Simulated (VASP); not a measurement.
# YAu (Pm-3m) in VASP: further runs, part 2 of 3

VASP 6.6.1.

## (4) Single point, r2SCAN

This run uses another cell than the first one, of 23.99 Å³/atom.

The input, POSCAR:

```
YAu
1.0
    3.6334871700      0.0000000000      0.0000000000
    0.0000000000      3.6334871700      0.0000000000
    0.0000000000      0.0000000000      3.6334871700
Y Au
1 1
Direct
    0.5000000000      0.5000000000      0.5000000000
    0.0000000000      0.0000000000      0.0000000000
```

The input, INCAR.step1:

```
PREC     = Accurate       # precision mode
ENCUT    = 520            # plane-wave cutoff, eV
ISMEAR   = -1             # smearing method
SIGMA    = 0.1            # smearing width, eV
LREAL    = False          # projectors in reciprocal space
LASPH    = True           # aspherical terms in the spheres
NELM     = 60             # most SCF steps
NBANDS   = 18             # bands
GGA      = PE             # functional
ALGO     = Normal         # electronic algorithm
EDIFF    = 1E-4           # SCF threshold, eV
LWAVE    = True           # write WAVECAR
LCHARG   = False          # write CHGCAR
```

The input, INCAR.step2:

```
PREC     = Accurate       # precision mode
ENCUT    = 520            # plane-wave cutoff, eV
EDIFF    = 1E-6           # SCF threshold, eV
ISMEAR   = -1             # smearing method
SIGMA    = 0.1            # smearing width, eV
LREAL    = False          # projectors in reciprocal space
LASPH    = True           # aspherical terms in the spheres
NELM     = 60             # most SCF steps
ALGO     = Normal         # electronic algorithm
ISIF     = 2              # what is computed and relaxed
LWAVE    = False          # write WAVECAR
LCHARG   = True           # write CHGCAR
METAGGA  = R2SCAN         # meta-GGA
LMIXTAU  = True         
LELF     = True           # ELF
LVHAR    = True         
NBANDS   = 18             # bands
ISTART   = 1
```

The input, KPOINTS:

```
regular mesh
0
Gamma
  9 9 9
```

Potentials or basis: VASP PAW PBE potentials, release 64 (Y_sv, Au).

On the command line:

```
$ cat potpaw_PBE.64/Y_sv/POTCAR potpaw_PBE.64/Au/POTCAR > POTCAR
$ cp INCAR.step1 INCAR
$ mpirun -np 1 vasp_std > vasp.out
$ cp INCAR.step2 INCAR
$ mpirun -np 1 vasp_std > vasp.out
```

OUTCAR:

```text
PREC = Accurate
   ENCUT = 520
   EDIFF = 1E-6
   ISMEAR = -1
   LREAL = False
   LASPH = True
   NELM = 60
   ISIF = 2
   METAGGA = R2SCAN
   ISTART = 1

 ion  position               nearest neighbor table
   1  0.500  0.500  0.500-   2 3.15   2 3.15   2 3.15   2 3.15   2 3.15   2 3.15   2 3.15   2 3.15

   2  0.000  0.000  0.000-   1 3.15   1 3.15   1 3.15   1 3.15   1 3.15   1 3.15   1 3.15   1 3.15

  LATTYP: Found a simple cubic cell.
 ALAT       =     3.6334871700

  Lattice vectors:

 A1 = (   3.6334871700,   0.0000000000,   0.0000000000)
 A2 = (   0.0000000000,   3.6334871700,   0.0000000000)
 A3 = (   0.0000000000,   0.0000000000,   3.6334871700)

Analysis of symmetry for initial positions (statically):
=====================================================================
 Subroutine PRICEL returns:
 Original cell was already a primitive cell.

 Routine SETGRP: Setting up the symmetry group for a
 simple cubic supercell.

 Subroutine GETGRP returns: Found 48 space group operations
 (whereof 48 operations were pure point group operations)
 out of a pool of 48 trial point group operations.

The static configuration has the point symmetry O_h .

Analysis of symmetry for dynamics (positions and initial velocities):
=====================================================================
 Subroutine PRICEL returns:
 Original cell was already a primitive cell.

 Routine SETGRP: Setting up the symmetry group for a
 simple cubic supercell.

 Subroutine GETGRP returns: Found 48 space group operations
 (whereof 48 operations were pure point group operations)
 out of a pool of 48 trial point group operations.

The dynamic configuration has the point symmetry O_h .

 Subroutine INISYM returns: Found 48 space group operations
 (whereof 48 operations are pure point group operations),
 and found     1 'primitive' translations

----------------------------------------------------------------------------------------

                                     Primitive cell

  volume of cell :      47.9701

  direct lattice vectors                    reciprocal lattice vectors
     3.633487170  0.000000000  0.000000000     0.275217705  0.000000000  0.000000000
     0.000000000  3.633487170  0.000000000     0.000000000  0.275217705  0.000000000
     0.000000000  0.000000000  3.633487170     0.000000000  0.000000000  0.275217705

  length of vectors
     3.633487170  3.633487170  3.633487170     0.275217705  0.275217705  0.275217705

  position of ions in fractional coordinates (direct lattice)
     0.500000000  0.500000000  0.500000000
     0.000000000  0.000000000  0.000000000

  ion indices of the primitive-cell ions
   primitive index   ion index
                 1           1
                 2           2

----------------------------------------------------------------------------------------

 KPOINTS: regular mesh

Automatic generation of k-mesh.
 Grid dimensions read from file:
 generate k-points for:    9    9    9

 Generating k-lattice:

  Cartesian coordinates                     Fractional coordinates (reciprocal lattice)
     0.030579745  0.000000000  0.000000000     0.111111111  0.000000000  0.000000000
     0.000000000  0.030579745  0.000000000     0.000000000  0.111111111  0.000000000
     0.000000000  0.000000000  0.030579745     0.000000000  0.000000000  0.111111111

  Length of vectors
     0.030579745  0.030579745  0.030579745

  Shift w.r.t. Gamma in fractional coordinates (k-lattice)
     0.000000000  0.000000000  0.000000000

 Subroutine IBZKPT returns following result:
 ===========================================

 Found     35 irreducible k-points:

 Following reciprocal coordinates:
            Coordinates               Weight
  0.000000  0.000000  0.000000      1.000000
  0.111111  0.000000  0.000000      6.000000
  0.222222  0.000000  0.000000      6.000000
  0.333333  0.000000  0.000000      6.000000
  0.444444  0.000000  0.000000      6.000000
  0.111111  0.111111  0.000000     12.000000
[... 16 lines left out ...]
  0.333333  0.333333  0.111111     24.000000
  0.444444  0.333333  0.111111     48.000000
 [... further k-points ...]
   k-points           NKPTS =     35   k-points in BZ     NKDIM =     35   number of bands    NBANDS=     18
   number of dos      NEDOS =    301   number of ions     NIONS =      2
   total plane-waves  NPLWV =  21952
   dimension x,y,z NGX =    28 NGY =   28 NGZ =   28
   dimension x,y,z NGXF=    56 NGYF=   56 NGZF=   56
   ions per type =               1   1
   NGX,Y,Z   is equivalent  to a cutoff of  12.81, 12.81, 12.81 a.u.
   NGXF,Y,Z  is equivalent  to a cutoff of  25.62, 25.62, 25.62 a.u.
 SYSTEM =  unknown system
   PREC   = accura    normal or accurate (medium, high low for compatibility)
   ISTART =      1    job   : 0-new  1-cont  2-samecut
   ICHARG =      0    charge: 1-file 2-atom 10-const
   ISPIN  =      1    spin polarized calculation?
   LNONCOLLINEAR =      F non collinear calculations
   LSORBIT =      F    spin-orbit coupling
   LASPH  =      T    aspherical Exc in radial PAW
   ENCUT  =  520.0 eV  38.22 Ry    6.18 a.u.   6.76  6.76  6.76*2*pi/ulx,y,z
   NELM   =     60;   NELMIN=  2; NELMDL=  0     # of ELM steps
   EDIFF  = 0.1E-05   stopping-criterion for ELM
   LREAL  =      F    real-space projection
   EDIFFG = 0.1E-04   stopping-criterion for IOM
   NSW    =      0    number of steps for IOM
   IBRION =     -1    ionic relax: 0-MD 1-quasi-New 2-CG
   NFREE  =      0    steps in history (QN), initial steepest desc. (CG)
   ISIF   =      2    stress and relaxation
   ISYM   =      2    0-nonsym 1-usesym 2-fastsym
   POTIM  = 0.5000    time-step for ionic-motion
   TEBEG  =    0.0;   TEEND  =   0.0 temperature during run
   PSTRESS=    0.0 pullay stress
   NELECT =      22.0000    total number of electrons
   NUPDOWN=      -1.0000    fix difference up-down
   EMIN   =  10.00;   EMAX   =-10.00  energy-range for DOS
   EFERMI =   0.00;   METHOD = LEGACY
   ISMEAR =    -1;   SIGMA  =   0.10  broadening in eV -4-tet -1-fermi 0-gaus
   EFERMI_NEDOS =   21; number of points for ismear=-14 and -15
   IALGO  =     38    algorithm
   IMIX   =      4    mixing-type and parameters
     AMIX     =   0.40;   BMIX     =  1.00
     AMIX_MAG =   1.60;   BMIX_MAG =  1.00
  volume/ion in A,a.u.               =      23.99       161.86
  Fermi-wavevector in a.u.,A,eV,Ry     =   1.262483  2.385746 21.685816  1.593863
  Thomas-Fermi vector in A             =   2.395889
   LORBIT       =      0    0 simple, 1 ext, 2 COOP (PROOUT), +10 PAW based schemes
   METAGGA = R2SCAN    functional components
   LHFCALC =     F    Hartree Fock is set to
   AEXX    =    0.0000 exact exchange contribution
   IVDW    =     0    specifies the selected vdW correction
   LEPSILON=     F    determine dielectric tensor
   LRPA    =     F    only Hartree local field effects (RPA)
 non-spin polarized calculation
  energy-cutoff  :      520.00
  volume of cell :       47.97
 maximum number of plane-waves:      1316
 NGX is ok and might be reduce to    28
   NGX = 13   NGY = 13   NGZ = 13

 number of electron      21.9999996 magnetization

 Free energy of the ion-electron system (eV)
  ---------------------------------------------------
  ext. energy  EPLUGINS =         0.00000000
  ---------------------------------------------------
  free energy    TOTEN  =       -72.76148309 eV

  energy without entropy =      -72.72344139  energy(sigma->0) =      -72.74246224

 E-fermi :   5.7801     XC(G=0): -11.5332

 val. band max:        5.7339719855   @ k =   0.4444   0.3333   0.2222
 cond. band min:       5.8321090879   @ k =   0.3333   0.3333   0.2222
 fundamental gap:      0.0981371024
 Fermi energy:         5.7800706378

 k-point     1 :       0.0000    0.0000    0.0000
  band No.  band energies     occupation
      1     -39.0089      2.00000
      2     -18.1951      2.00000
      3     -18.1951      2.00000
      4     -18.1951      2.00000
      5      -1.8453      2.00000
      6       0.1297      2.00000
[... 10 lines left out ...]
     17      11.4267      0.00000
     18      11.4267      0.00000
[... 463 lines left out ...]
 k-point    24 :       0.4444    0.3333    0.1111
  band No.  band energies     occupation
      1     -38.9743      2.00000
      2     -18.4311      2.00000
      3     -18.3649      2.00000
      4     -18.1847      2.00000
      5       0.1657      2.00000
      6       0.3362      2.00000
[... 10 lines left out ...]
     17      12.3386      0.00000
     18      14.4282      0.00000

 [... further k-points ...]

------------------------ aborting loop because EDIFF is reached ----------------------------------------

  FORCE on cell =-STRESS in cart. coord.  units (eV):
  Direction    XX          YY          ZZ          XY          YZ          ZX
  --------------------------------------------------------------------------------------
  -------------------------------------------------------------------------------------
  Total       -1.0280738     -1.0280738     -1.0280738     -0.0000000      0.0000000      0.0000000
  in kB      -34.3371290    -34.3371290    -34.3371290     -0.0000000      0.0000000      0.0000000
  external PRESSURE =     -34.3371290 kB  Pullay stress =       0.0000000 kB

 VOLUME and BASIS-vectors are now :
 -----------------------------------------------------------------------------
  energy-cutoff  :      520.00
  volume of cell :       47.97
      direct lattice vectors                 reciprocal lattice vectors
     3.633487170  0.000000000  0.000000000     0.275217705  0.000000000  0.000000000
     0.000000000  3.633487170  0.000000000     0.000000000  0.275217705  0.000000000
     0.000000000  0.000000000  3.633487170     0.000000000  0.000000000  0.275217705

 POSITION                                       TOTAL-FORCE (eV/Angst)
 -----------------------------------------------------------------------------------
      1.81674      1.81674      1.81674         0.000000      0.000000      0.000000
      0.00000      0.00000      0.00000         0.000000      0.000000      0.000000
 -----------------------------------------------------------------------------------
    total drift:                               -0.000000      0.000000      0.000000

  FREE ENERGIE OF THE ION-ELECTRON SYSTEM (eV)
  ---------------------------------------------------
  free  energy   TOTEN  =       -72.7614830896 eV

  energy  without entropy=      -72.7234413932  energy(sigma->0) =      -72.74246224
```

Wall time 47 s (1 thread of Intel Xeon 6975P-C (Granite Rapids), shared host); peak memory 0.2 GiB.

Results:

| Item | Value |
| --- | --- |
| Free energy | -72.7615 eV |
| Pressure | -3.4 GPa |
| Band gap on the k mesh | zero (bands 11 and 12 overlap by 2.59 eV) |

Levels at points of the mesh, in eV from the Fermi level:
| k point | band 7 | band 8 | band 9 | band 10 | band 11 | band 12 | band 13 | band 14 | band 15 | band 16 |
| --- | --- | --- | --- | --- | --- | --- | --- | --- | --- | --- |
| (0.00, 0.00, 0.00) | -5.65 | -4.51 | -4.51 | -4.51 | 1.13 | 1.13 | 4.49 | 4.49 | 4.49 | 5.65 |

Caveat: the cell stands under tension; the PAW data sets were made with another functional, which shifts forces and pressure a little; spin-orbit coupling is left out, which moves the levels of the heavy elements.

(Part 2 of 3 ends here.)

The gap in the log of VASP goes by the Fermi energy; the results here count the filled bands.